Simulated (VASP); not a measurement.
# SrTl (Pm-3m) in VASP: single point with r2SCAN

Aim: the single point of SrTl with r2SCAN.

Program: VASP 6.6.1. These are calculated values, not measurements. Logs are shortened: lines on timing, memory, paths and dates and some standing lists are left out, and cuts for length are marked.

## 1. The cell of the first run

The structure is cubic, space group Pm-3m (No. 221). Conventional cell: a = 4.065 Å, b = 4.065 Å, c = 4.065 Å, α = 90.00°, β = 90.00°, γ = 90.00°. Within 4.6 Å of Sr (site symmetry m-3m) lie 8 Tl at 3.52 Å and 6 Sr at 4.06 Å. Tl (site symmetry m-3m) has 8 Sr at 3.52 Å and 6 Tl at 4.06 Å within 4.6 Å.

## 2. Single point, r2SCAN

POSCAR reads:

```
SrTl
1.0
    4.0647551407      0.0000000000      0.0000000000
    0.0000000000      4.0647551407      0.0000000000
    0.0000000000      0.0000000000      4.0647551407
Sr Tl
1 1
Direct
    0.0000000000      0.0000000000      0.0000000000
    0.5000000000      0.5000000000      0.5000000000
```

INCAR.step1 reads:

```
PREC     = Accurate       # precision mode
ENCUT    = 520            # plane-wave cutoff, eV
ISMEAR   = -1             # smearing method
SIGMA    = 0.1            # smearing width, eV
LREAL    = F              # projectors in reciprocal space
LASPH    = T              # aspherical terms in the spheres
NELM     = 100            # most SCF steps
NBANDS   = 18             # bands
GGA      = PE             # functional
ALGO     = Normal         # electronic algorithm
EDIFF    = 1E-4           # SCF threshold, eV
LWAVE    = T              # write WAVECAR
LCHARG   = F              # write CHGCAR
```

INCAR.step2 reads:

```
PREC     = Accurate       # precision mode
ENCUT    = 520            # plane-wave cutoff, eV
EDIFF    = 1E-7           # SCF threshold, eV
ISMEAR   = -1             # smearing method
SIGMA    = 0.1            # smearing width, eV
LREAL    = F              # projectors in reciprocal space
LASPH    = T              # aspherical terms in the spheres
NELM     = 100            # most SCF steps
ALGO     = Normal         # electronic algorithm
ISIF     = 2              # what is computed and relaxed
LWAVE    = F              # write WAVECAR
LCHARG   = F              # write CHGCAR
METAGGA  = R2SCAN         # meta-GGA
LMIXTAU  = T            
NBANDS   = 18             # bands
ISTART   = 1
```

KPOINTS reads:

```
Automatic mesh
0
Gamma
  12 12 12
```

Potentials or basis: VASP PAW PBE potentials, release 64 (Sr_sv, Tl_d).

Command:

```
$ cat potpaw_PBE.64/Sr_sv/POTCAR potpaw_PBE.64/Tl_d/POTCAR > POTCAR
$ cp INCAR.step1 INCAR
$ mpirun -np 1 vasp_std > vasp.out
$ cp INCAR.step2 INCAR
$ mpirun -np 1 vasp_std > vasp.out
```

OUTCAR:

```text
PREC = Accurate
   ENCUT = 520
   EDIFF = 1E-7
   ISMEAR = -1
   LREAL = F
   LASPH = T
   NELM = 100
   ISIF = 2
   METAGGA = R2SCAN
   ISTART = 1

 ion  position               nearest neighbor table
   1  0.000  0.000  0.000-   2 3.52   2 3.52   2 3.52   2 3.52   2 3.52   2 3.52   2 3.52   2 3.52

   2  0.500  0.500  0.500-   1 3.52   1 3.52   1 3.52   1 3.52   1 3.52   1 3.52   1 3.52   1 3.52

  LATTYP: Found a simple cubic cell.
 ALAT       =     4.0647551407

  Lattice vectors:

 A1 = (   4.0647551407,   0.0000000000,   0.0000000000)
 A2 = (   0.0000000000,   4.0647551407,   0.0000000000)
 A3 = (   0.0000000000,   0.0000000000,   4.0647551407)

Analysis of symmetry for initial positions (statically):
=====================================================================
 Subroutine PRICEL returns:
 Original cell was already a primitive cell.

 Routine SETGRP: Setting up the symmetry group for a
 simple cubic supercell.

 Subroutine GETGRP returns: Found 48 space group operations
 (whereof 48 operations were pure point group operations)
 out of a pool of 48 trial point group operations.

The static configuration has the point symmetry O_h .

Analysis of symmetry for dynamics (positions and initial velocities):
=====================================================================
 Subroutine PRICEL returns:
 Original cell was already a primitive cell.

 Routine SETGRP: Setting up the symmetry group for a
 simple cubic supercell.

 Subroutine GETGRP returns: Found 48 space group operations
 (whereof 48 operations were pure point group operations)
 out of a pool of 48 trial point group operations.

The dynamic configuration has the point symmetry O_h .

 Subroutine INISYM returns: Found 48 space group operations
 (whereof 48 operations are pure point group operations),
 and found     1 'primitive' translations

----------------------------------------------------------------------------------------

                                     Primitive cell

  volume of cell :      67.1588

  direct lattice vectors                    reciprocal lattice vectors
     4.064755141  0.000000000  0.000000000     0.246017279  0.000000000  0.000000000
     0.000000000  4.064755141  0.000000000     0.000000000  0.246017279  0.000000000
     0.000000000  0.000000000  4.064755141     0.000000000  0.000000000  0.246017279

[... 78 lines left out ...]
   LNONCOLLINEAR =      F non collinear calculations
   LSORBIT =      F    spin-orbit coupling
   LASPH  =      T    aspherical Exc in radial PAW
   ENCUT  =  520.0 eV  38.22 Ry    6.18 a.u.   7.56  7.56  7.56*2*pi/ulx,y,z
   NELM   =    100;   NELMIN=  2; NELMDL=  0     # of ELM steps
   EDIFF  = 0.1E-06   stopping-criterion for ELM
   LREAL  =      F    real-space projection
   EDIFFG = 0.1E-05   stopping-criterion for IOM
   NSW    =      0    number of steps for IOM
   IBRION =     -1    ionic relax: 0-MD 1-quasi-New 2-CG
   NFREE  =      0    steps in history (QN), initial steepest desc. (CG)
   ISIF   =      2    stress and relaxation
   ISYM   =      2    0-nonsym 1-usesym 2-fastsym
   POTIM  = 0.5000    time-step for ionic-motion
   TEBEG  =    0.0;   TEEND  =   0.0 temperature during run
   PSTRESS=    0.0 pullay stress
   NELECT =      23.0000    total number of electrons
   NUPDOWN=      -1.0000    fix difference up-down
   EMIN   =  10.00;   EMAX   =-10.00  energy-range for DOS
   EFERMI =   0.00;   METHOD = LEGACY
   ISMEAR =    -1;   SIGMA  =   0.10  broadening in eV -4-tet -1-fermi 0-gaus
   EFERMI_NEDOS =   21; number of points for ismear=-14 and -15
   IALGO  =     38    algorithm
   IMIX   =      4    mixing-type and parameters
     AMIX     =   0.40;   BMIX     =  1.00
     AMIX_MAG =   1.60;   BMIX_MAG =  1.00
  volume/ion in A,a.u.               =      33.58       226.61
  Fermi-wavevector in a.u.,A,eV,Ry     =   1.145380  2.164455 17.849430  1.311896
  Thomas-Fermi vector in A             =   2.282069
   LORBIT       =      0    0 simple, 1 ext, 2 COOP (PROOUT), +10 PAW based schemes
   METAGGA = R2SCAN    functional components
   LHFCALC =     F    Hartree Fock is set to
   AEXX    =    0.0000 exact exchange contribution
   IVDW    =     0    specifies the selected vdW correction
   LEPSILON=     F    determine dielectric tensor
   LRPA    =     F    only Hartree local field effects (RPA)
 non-spin polarized calculation
  energy-cutoff  :      520.00
  volume of cell :       67.16
 maximum number of plane-waves:      1856
   NGX = 15   NGY = 15   NGZ = 15

 number of electron      22.9999997 magnetization

 Free energy of the ion-electron system (eV)
  ---------------------------------------------------
  ext. energy  EPLUGINS =         0.00000000
  ---------------------------------------------------
  free energy    TOTEN  =       -69.33482985 eV

  energy without entropy =      -69.29691679  energy(sigma->0) =      -69.31587332

 E-fermi :   4.3052     XC(G=0):  -9.7997

 val. band max:        4.2427054731   @ k =   0.3333   0.2500   0.0833
 cond. band min:       4.3058656027   @ k =   0.3333   0.3333   0.3333
 fundamental gap:      0.0631601297
 Fermi energy:         4.3052277952

 k-point     1 :       0.0000    0.0000    0.0000
  band No.  band energies     occupation
      1     -33.0615      2.00000
      2     -14.3935      2.00000
      3     -14.3935      2.00000
      4     -14.3935      2.00000
      5      -7.6287      2.00000
      6      -7.6287      2.00000
[... 481 lines left out ...]
      5      -7.6010      2.00000
      6      -7.5584      2.00000
[... 10 lines left out ...]
     17      10.1538      0.00000
     18      10.6986      0.00000

 [... further k-points ...]

------------------------ aborting loop because EDIFF is reached ----------------------------------------

  FORCE on cell =-STRESS in cart. coord.  units (eV):
  Direction    XX          YY          ZZ          XY          YZ          ZX
  --------------------------------------------------------------------------------------
  -------------------------------------------------------------------------------------
  Total        0.0084374      0.0084374      0.0084374      0.0000000     -0.0000000     -0.0000000
  in kB        0.2012883      0.2012883      0.2012883      0.0000000     -0.0000000     -0.0000000
  external PRESSURE =       0.2012883 kB  Pullay stress =       0.0000000 kB

 VOLUME and BASIS-vectors are now :
 -----------------------------------------------------------------------------
  energy-cutoff  :      520.00
  volume of cell :       67.16
      direct lattice vectors                 reciprocal lattice vectors
     4.064755141  0.000000000  0.000000000     0.246017279  0.000000000  0.000000000
     0.000000000  4.064755141  0.000000000     0.000000000  0.246017279  0.000000000
     0.000000000  0.000000000  4.064755141     0.000000000  0.000000000  0.246017279

 POSITION                                       TOTAL-FORCE (eV/Angst)
 -----------------------------------------------------------------------------------
      0.00000      0.00000      0.00000         0.000000      0.000000      0.000000
      2.03238      2.03238      2.03238         0.000000      0.000000      0.000000
 -----------------------------------------------------------------------------------
    total drift:                                0.000000      0.000000      0.000000

  FREE ENERGIE OF THE ION-ELECTRON SYSTEM (eV)
  ---------------------------------------------------
  free  energy   TOTEN  =       -69.3348298486 eV

  energy  without entropy=      -69.2969167905  energy(sigma->0) =      -69.31587332
```

OUTCAR.step1:

```text
PREC = Accurate
   ENCUT = 520
   ISMEAR = -1
   LREAL = F
   LASPH = T
   NELM = 100
[... 723 lines left out ...]
 -----------------------------------------------------------------------------------
      0.00000      0.00000      0.00000         0.000000      0.000000      0.000000
      2.03238      2.03238      2.03238         0.000000      0.000000      0.000000
 -----------------------------------------------------------------------------------
    total drift:                                0.000000      0.000000      0.000000

  FREE ENERGIE OF THE ION-ELECTRON SYSTEM (eV)
  ---------------------------------------------------
  free  energy   TOTEN  =        -4.7323746818 eV

  energy  without entropy=       -4.6893375782  energy(sigma->0) =       -4.71085613
```

Wall time 5.2 min (1 thread of Intel Xeon (Emerald Rapids), shared host); peak memory 0.25 GiB.

Results:

* Free energy: -69.3348 eV
* Pressure: 0.0 GPa
* Band gap on the k mesh: zero (an odd number of electrons rules out a gap without spin polarisation)

Caveat: the PAW data sets were made with another functional, which shifts forces and pressure a little; spin-orbit coupling is left out, which moves the levels of the heavy elements.

The gap in the log of VASP goes by the Fermi energy; the results here count the filled bands.